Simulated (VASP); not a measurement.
# MgI2 in VASP: notebook

Runs on MgI2. Level: PBEsol+D3(BJ). Tasks: single point, relaxation of the atoms.

All numbers are computed with VASP 6.6.1; they aren't measurements. Logs are shortened: lines on timing, memory, paths and dates and some standing lists are left out, and cuts for length are marked.

**1. The cell of the first run**

The cell holds a slab with vacuum, 3 atoms: a = 4.264 Å, b = 4.264 Å, c = 18.440 Å, α = 90.00°, β = 90.00°, γ = 120.00°.

**2. Single point, PBEsol+D3(BJ)**

Input file INCAR:

```
PREC     = Accurate       # precision mode
ENCUT    = 520            # plane-wave cutoff, eV
EDIFF    = 1E-6           # SCF threshold, eV
ISMEAR   = -1             # smearing method
SIGMA    = 0.02           # smearing width, eV
LREAL    = False          # projectors in reciprocal space
LASPH    = True           # aspherical terms in the spheres
NELM     = 60             # most SCF steps
ALGO     = Normal         # electronic algorithm
ISIF     = 2              # what is computed and relaxed
LWAVE    = False          # write WAVECAR
LCHARG   = False          # write CHGCAR
GGA      = PS             # functional
IVDW     = 12             # dispersion correction
NBANDS   = 15             # bands
```

Input file KPOINTS:

```
regular mesh
0
Gamma
  6 6 1
```

Input file POSCAR:

```
MgI2
1.0
    4.2642000002      0.0000000000      0.0000000000
   -2.1321000001      3.6929055270      0.0000000000
    0.0000000000      0.0000000000     18.4400000000
I Mg
2 1
Direct
    0.3333333333      0.6666666667      0.5873189952
    0.6666666667      0.3333333333      0.4126810048
    0.0000000000      0.0000000000      0.5000000000
```

Potentials or basis: VASP PAW PBE potentials, release 64 (I, Mg).

Started as:

```console
cat potpaw_PBE.64/I/POTCAR potpaw_PBE.64/Mg/POTCAR > POTCAR
mpirun -np 1 vasp_std > vasp.out
```

OUTCAR:

```text
PREC = Accurate
   ENCUT = 520
   EDIFF = 1E-6
   ISMEAR = -1
   LREAL = False
   LASPH = True
   NELM = 60
   ISIF = 2
   GGA = PS
   IVDW = 12
 IVDW          = 12

 ion  position               nearest neighbor table
   1  0.333  0.667  0.587-   3 2.94   3 2.94   3 2.94
   2  0.667  0.333  0.413-   3 2.94   3 2.94   3 2.94
   3  0.000  0.000  0.500-   1 2.94   2 2.94   2 2.94   1 2.94   2 2.94   1 2.94

  LATTYP: Found a hexagonal cell.
 ALAT       =     4.2642000002
 C/A-ratio  =     4.3243750291

  Lattice vectors:

 A1 = (   4.2642000002,   0.0000000000,   0.0000000000)
 A2 = (  -2.1321000001,   3.6929055270,   0.0000000000)
 A3 = (   0.0000000000,   0.0000000000,  18.4400000000)

Analysis of symmetry for initial positions (statically):
=====================================================================
 Subroutine PRICEL returns:
 Original cell was already a primitive cell.

 Routine SETGRP: Setting up the symmetry group for a
 hexagonal supercell.

 Subroutine GETGRP returns: Found 12 space group operations
 (whereof 12 operations were pure point group operations)
 out of a pool of 24 trial point group operations.

The static configuration has the point symmetry D_3d.

Analysis of symmetry for dynamics (positions and initial velocities):
=====================================================================
 Subroutine PRICEL returns:
 Original cell was already a primitive cell.

 Routine SETGRP: Setting up the symmetry group for a
 hexagonal supercell.

 Subroutine GETGRP returns: Found 12 space group operations
 (whereof 12 operations were pure point group operations)
 out of a pool of 24 trial point group operations.

The dynamic configuration has the point symmetry D_3d.

 Subroutine INISYM returns: Found 12 space group operations
 (whereof 12 operations are pure point group operations),
 and found     1 'primitive' translations

----------------------------------------------------------------------------------------

                                     Primitive cell

  volume of cell :     290.3800

  direct lattice vectors                    reciprocal lattice vectors
     4.264200000  0.000000000  0.000000000     0.234510576  0.135394744  0.000000000
    -2.132100000  3.692905527  0.000000000     0.000000000  0.270789489  0.000000000
     0.000000000  0.000000000 18.440000000     0.000000000  0.000000000  0.054229935

  length of vectors
     4.264200000  4.264200000 18.440000000     0.270789489  0.270789489  0.054229935

  position of ions in fractional coordinates (direct lattice)
     0.333333333  0.666666667  0.587318995
     0.666666667  0.333333333  0.412681005
     0.000000000  0.000000000  0.500000000

  ion indices of the primitive-cell ions
   primitive index   ion index
                 1           1
                 2           2
                 3           3

----------------------------------------------------------------------------------------

 KPOINTS: regular mesh

Automatic generation of k-mesh.
 Grid dimensions read from file:
 generate k-points for:    6    6    1

 Generating k-lattice:

  Cartesian coordinates                     Fractional coordinates (reciprocal lattice)
     0.039085096  0.022565791  0.000000000     0.166666667  0.000000000  0.000000000
     0.000000000  0.045131581  0.000000000     0.000000000  0.166666667  0.000000000
     0.000000000  0.000000000  0.054229935     0.000000000  0.000000000  1.000000000

  Length of vectors
     0.045131581  0.045131581  0.054229935

  Shift w.r.t. Gamma in fractional coordinates (k-lattice)
     0.000000000  0.000000000  0.000000000

 Subroutine IBZKPT returns following result:
 ===========================================

 Found      7 irreducible k-points:

 Following reciprocal coordinates:
            Coordinates               Weight
  0.000000  0.000000  0.000000      1.000000
  0.166667  0.000000  0.000000      6.000000
  0.333333  0.000000  0.000000      6.000000
  0.500000  0.000000  0.000000      3.000000
  0.166667  0.166667  0.000000      6.000000
  0.333333  0.166667  0.000000     12.000000
  0.333333  0.333333  0.000000      2.000000
   k-points           NKPTS =      7   k-points in BZ     NKDIM =      7   number of bands    NBANDS=     15
   number of dos      NEDOS =    301   number of ions     NIONS =      3
   total plane-waves  NPLWV = 143360
   dimension x,y,z NGX =    32 NGY =   32 NGZ =  140
   dimension x,y,z NGXF=    64 NGYF=   64 NGZF=  280
   ions per type =               2   1
   NGX,Y,Z   is equivalent  to a cutoff of  12.48, 12.48, 12.62 a.u.
   NGXF,Y,Z  is equivalent  to a cutoff of  24.95, 24.95, 25.24 a.u.
 SYSTEM =  unknown system
   PREC   = accura    normal or accurate (medium, high low for compatibility)
   ISTART =      0    job   : 0-new  1-cont  2-samecut
   ICHARG =      2    charge: 1-file 2-atom 10-const
   ISPIN  =      1    spin polarized calculation?
   LNONCOLLINEAR =      F non collinear calculations
   LSORBIT =      F    spin-orbit coupling
   LASPH  =      T    aspherical Exc in radial PAW
   ENCUT  =  520.0 eV  38.22 Ry    6.18 a.u.   7.93  7.93 34.29*2*pi/ulx,y,z
   NELM   =     60;   NELMIN=  2; NELMDL= -5     # of ELM steps
   EDIFF  = 0.1E-05   stopping-criterion for ELM
   LREAL  =      F    real-space projection
   EDIFFG = 0.1E-04   stopping-criterion for IOM
   NSW    =      0    number of steps for IOM
   IBRION =     -1    ionic relax: 0-MD 1-quasi-New 2-CG
   NFREE  =      0    steps in history (QN), initial steepest desc. (CG)
   ISIF   =      2    stress and relaxation
   ISYM   =      2    0-nonsym 1-usesym 2-fastsym
   POTIM  = 0.5000    time-step for ionic-motion
   TEBEG  =    0.0;   TEEND  =   0.0 temperature during run
   PSTRESS=    0.0 pullay stress
   NELECT =      16.0000    total number of electrons
   NUPDOWN=      -1.0000    fix difference up-down
   EMIN   =  10.00;   EMAX   =-10.00  energy-range for DOS
   EFERMI =   0.00;   METHOD = LEGACY
   ISMEAR =    -1;   SIGMA  =   0.02  broadening in eV -4-tet -1-fermi 0-gaus
   EFERMI_NEDOS =   21; number of points for ismear=-14 and -15
   IALGO  =     38    algorithm
   IMIX   =      4    mixing-type and parameters
     AMIX     =   0.40;   BMIX     =  1.00
     AMIX_MAG =   1.60;   BMIX_MAG =  1.00
  volume/ion in A,a.u.               =      96.79       653.19
  Fermi-wavevector in a.u.,A,eV,Ry     =   0.622959  1.177221  5.280116  0.388078
  Thomas-Fermi vector in A             =   1.682998
   LORBIT       =      0    0 simple, 1 ext, 2 COOP (PROOUT), +10 PAW based schemes
   GGA     = PS    functional components
   LHFCALC =     F    Hartree Fock is set to
   AEXX    =    0.0000 exact exchange contribution
   IVDW    =    12    specifies the selected vdW correction
   LEPSILON=     F    determine dielectric tensor
   LRPA    =     F    only Hartree local field effects (RPA)
 non-spin polarized calculation
  energy-cutoff  :      520.00
  volume of cell :      290.38
 maximum number of plane-waves:      7848
 NGX is ok and might be reduce to    32
   NGX = 15   NGY = 15   NGZ = 69

 number of electron      15.9999999 magnetization

 Free energy of the ion-electron system (eV)
  ---------------------------------------------------
  ext. energy  EPLUGINS =         0.00000000
  ---------------------------------------------------
  free energy    TOTEN  =        -8.36367961 eV

  energy without entropy =       -8.36367961  energy(sigma->0) =       -8.36367961

 E-fermi :  -3.1363     XC(G=0):  -3.4364

 val. band max:       -3.5967949940   @ k =   0.0000   0.0000   0.0000
 cond. band min:       0.1007030713   @ k =   0.5000   0.0000   0.0000
 fundamental gap:      3.6974980653
 Fermi energy:        -3.1362618179

 k-point     1 :       0.0000    0.0000    0.0000
  band No.  band energies     occupation
      1     -15.2653      2.00000
      2     -14.6890      2.00000
      3      -6.2752      2.00000
      4      -3.9164      2.00000
      5      -3.9141      2.00000
      6      -3.9141      2.00000
      7      -3.5968      2.00000
      8      -3.5968      2.00000
      9       0.3573      0.00000
     10       1.1663      0.00000
     11       2.6695      0.00000
     12       2.7776      0.00000
     13       2.9629      0.00000
     14       2.9629      0.00000
     15       3.7012      0.00000

 k-point     2 :       0.1667    0.0000    0.0000
  band No.  band energies     occupation
      1     -15.1454      2.00000
      2     -14.6289      2.00000
      3      -6.2081      2.00000
      4      -4.8600      2.00000
      5      -4.2548      2.00000
      6      -4.1961      2.00000
      7      -3.7972      2.00000
      8      -3.6424      2.00000
      9       1.0013      0.00000
     10       1.8188      0.00000
     11       2.5393      0.00000
     12       2.7944      0.00000
     13       3.2852      0.00000
     14       3.4177      0.00000
     15       3.7943      0.00000

 k-point     3 :       0.3333    0.0000    0.0000
  band No.  band energies     occupation
      1     -14.8639      2.00000
      2     -14.5232      2.00000
      3      -6.4815      2.00000
      4      -5.8856      2.00000
      5      -4.8076      2.00000
      6      -4.5959      2.00000
      7      -3.8808      2.00000
      8      -3.8296      2.00000
      9       0.4828      0.00000
     10       1.9687      0.00000
     11       2.6614      0.00000
     12       3.6335      0.00000
     13       3.6937      0.00000
     14       3.9154      0.00000
     15       4.4937      0.00000
[... 37 lines left out ...]
 k-point     6 :       0.3333    0.1667    0.0000
  band No.  band energies     occupation
      1     -14.6849      2.00000
      2     -14.4942      2.00000
      3      -6.6714      2.00000
      4      -6.0248      2.00000
      5      -5.3037      2.00000
      6      -4.7613      2.00000
      7      -4.2426      2.00000
      8      -3.8925      2.00000
      9       0.8001      0.00000
     10       2.6765      0.00000
     11       2.9702      0.00000
     12       3.2029      0.00000
     13       3.8333      0.00000
     14       4.4938      0.00000
     15       4.9353      0.00000

 k-point     7 :       0.3333    0.3333    0.0000
  band No.  band energies     occupation
      1     -14.5359      2.00000
      2     -14.5359      2.00000
      3      -6.5763      2.00000
      4      -5.8586      2.00000
      5      -5.8586      2.00000
      6      -5.2425      2.00000
      7      -4.0853      2.00000
      8      -4.0853      2.00000
      9       1.0584      0.00000
     10       3.2064      0.00000
     11       3.2064      0.00000
     12       4.1325      0.00000
     13       4.6384      0.00000
     14       4.6437      0.00000
     15       4.6437      0.00000

------------------------ aborting loop because EDIFF is reached ----------------------------------------

 Edisp (eV)   -0.55371

 E8    (eV) :    -0.3816

  FORCE on cell =-STRESS in cart. coord.  units (eV):
  Direction    XX          YY          ZZ          XY          YZ          ZX
  --------------------------------------------------------------------------------------
  -------------------------------------------------------------------------------------
  Total      -1.56377    -1.56377    -0.02700     0.00000     0.00000     0.00000
  in kB      -8.62812    -8.62812    -0.14898     0.00000     0.00000     0.00000
  external pressure =       -5.80 kB  Pullay stress =        0.00 kB

 VOLUME and BASIS-vectors are now :
 -----------------------------------------------------------------------------
  energy-cutoff  :      520.00
  volume of cell :      290.38
      direct lattice vectors                 reciprocal lattice vectors
     4.264200000  0.000000000  0.000000000     0.234510576  0.135394744  0.000000000
    -2.132100000  3.692905527  0.000000000     0.000000000  0.270789489  0.000000000
     0.000000000  0.000000000 18.440000000     0.000000000  0.000000000  0.054229935

 POSITION                                       TOTAL-FORCE (eV/Angst)
 -----------------------------------------------------------------------------------
     -0.00000      2.46194     10.83016         0.000000      0.000000     -0.005017
      2.13210      1.23097      7.60984         0.000000     -0.000000      0.005017
      0.00000      0.00000      9.22000        -0.000000      0.000000      0.000000
 -----------------------------------------------------------------------------------
    total drift:                               -0.000000      0.000000      0.000000

  FREE ENERGIE OF THE ION-ELECTRON SYSTEM (eV)
  ---------------------------------------------------
  free  energy   TOTEN  =        -8.9173943892 eV

  energy  without entropy=       -8.9173943892  energy(sigma->0) =       -8.91739439
```

Wall time 30 s (1 thread of Intel Xeon 6975P-C (Granite Rapids), shared host); peak memory 0.38 GiB.

What came out:

```yaml
Free_energy: -8.9174 eV
Largest_force: 0.005 eV/Å
Band_gap_on_the_k_mesh: 3.70 eV, indirect (least direct gap 3.95 eV)
Dispersion_energy_per_atom: -0.185 eV
```

Forces in eV/Å, atoms in the order of the input:
```
I    0.000  0.000 -0.005
I    0.000  0.000  0.005
Mg   0.000  0.000  0.000
```

Caveat: the PAW data sets were made with another functional, which shifts forces and pressure a little; spin-orbit coupling is left out, which moves the levels of the heavy elements.

**3. Relaxation of the atoms, PBEsol+D3(BJ)**

Input file INCAR:

```
SYSTEM = MgI2
ALGO     = Normal         ! electronic algorithm
EDIFF    = 1E-6           ! SCF threshold, eV
EDIFFG   = -0.03          ! ionic threshold
ENCUT    = 520            ! plane-wave cutoff, eV
GGA      = PS             ! functional
IBRION   = 2              ! ionic algorithm
ISIF     = 2              ! what is computed and relaxed
ISMEAR   = -1             ! smearing method
IVDW     = 12             ! dispersion correction
LASPH    = .TRUE.         ! aspherical terms in the spheres
LCHARG   = .FALSE.        ! write CHGCAR
LREAL    = .FALSE.        ! projectors in reciprocal space
LWAVE    = .FALSE.        ! write WAVECAR
NELM     = 80             ! most SCF steps
NSW      = 65             ! ionic steps
PREC     = Accurate       ! precision mode
SIGMA    = 0.02           ! smearing width, eV
```

Input file KPOINTS:

```
k-points
0
G
  6 6 1
  0 0 0
```

Input file POSCAR:

```
MgI2
1.0
    4.2642000000      0.0000000000      0.0000000000
   -2.1321000000      3.6929055272      0.0000000000
    0.0000000000      0.0000000000     18.4400000000
I Mg
2 1
Direct
    0.3333333330      0.6666666670      0.5932754880
    0.6666666670      0.3333333330      0.4067245120
    0.0000000000      0.0000000000      0.5000000000
```

Potentials or basis: VASP PAW PBE potentials, release 64 (I, Mg).

Started as:

```console
cat potpaw_PBE.64/I/POTCAR potpaw_PBE.64/Mg/POTCAR > POTCAR
mpirun -np 1 vasp_std > vasp.out
```

It took 50 s on 1 thread of Intel Xeon 6975P-C (Granite Rapids), shared host; peak memory 0.39 GiB.

It converged, with:

```
Free energy                  : -8.9174 eV
Energy gained by relaxing    : 18.3 meV/atom
Ionic steps                  : 4
Largest force after relaxing : 0.006 eV/Å
Band gap on the k mesh       : 3.70 eV, indirect (least direct gap 3.96 eV)
Dispersion energy per atom   : -0.185 eV
```

Forces in eV/Å, atoms in the order of the input:
```
I    0.000  0.000  0.006
I    0.000  0.000 -0.006
Mg   0.000  0.000  0.000
```

The path:
| step | energy change (eV) | largest force (eV/Å) | pressure (GPa) |
| --- | --- | --- | --- |
| 1 | 0.0000 | 0.4794 | -1.13 |
| 2 | -0.0201 | 0.3866 | -1.02 |
| 3 | -0.0532 | 0.0854 | -0.67 |
| 4 | -0.0548 | 0.0062 | -0.57 |

Final structure:
```cif
data_structure
_symmetry_space_group_name_H-M 'P 1'
_symmetry_Int_Tables_number 1
_cell_length_a 4.2642
_cell_length_b 4.2642
_cell_length_c 18.4400
_cell_angle_alpha 90.000
_cell_angle_beta 90.000
_cell_angle_gamma 120.000
_cell_volume 290.38
loop_
_atom_site_label
_atom_site_type_symbol
_atom_site_fract_x
_atom_site_fract_y
_atom_site_fract_z
_atom_site_occupancy
I1 I 0.33333 0.66667 0.58719 1
I2 I 0.66667 0.33333 0.41281 1
Mg1 Mg 0.00000 0.00000 0.50000 1
```

Levels at points of the mesh, in eV from the valence-band top:
| k point | band 4 | band 5 | band 6 | band 7 | band 8 | band 9 | band 10 | band 11 | band 12 |
| --- | --- | --- | --- | --- | --- | --- | --- | --- | --- |
| (0.00, 0.00, 0.00) | -0.32 | -0.32 | -0.31 | 0.00 | 0.00 | 3.96 | 4.76 | 6.30 | 6.39 |
| (0.50, 0.00, 0.00) | -2.62 | -1.17 | -1.08 | -0.44 | -0.33 | 3.70 | 5.54 | 5.98 | 7.00 |

Caveat: the PAW data sets were made with another functional, which shifts forces and pressure a little; spin-orbit coupling is left out, which moves the levels of the heavy elements.
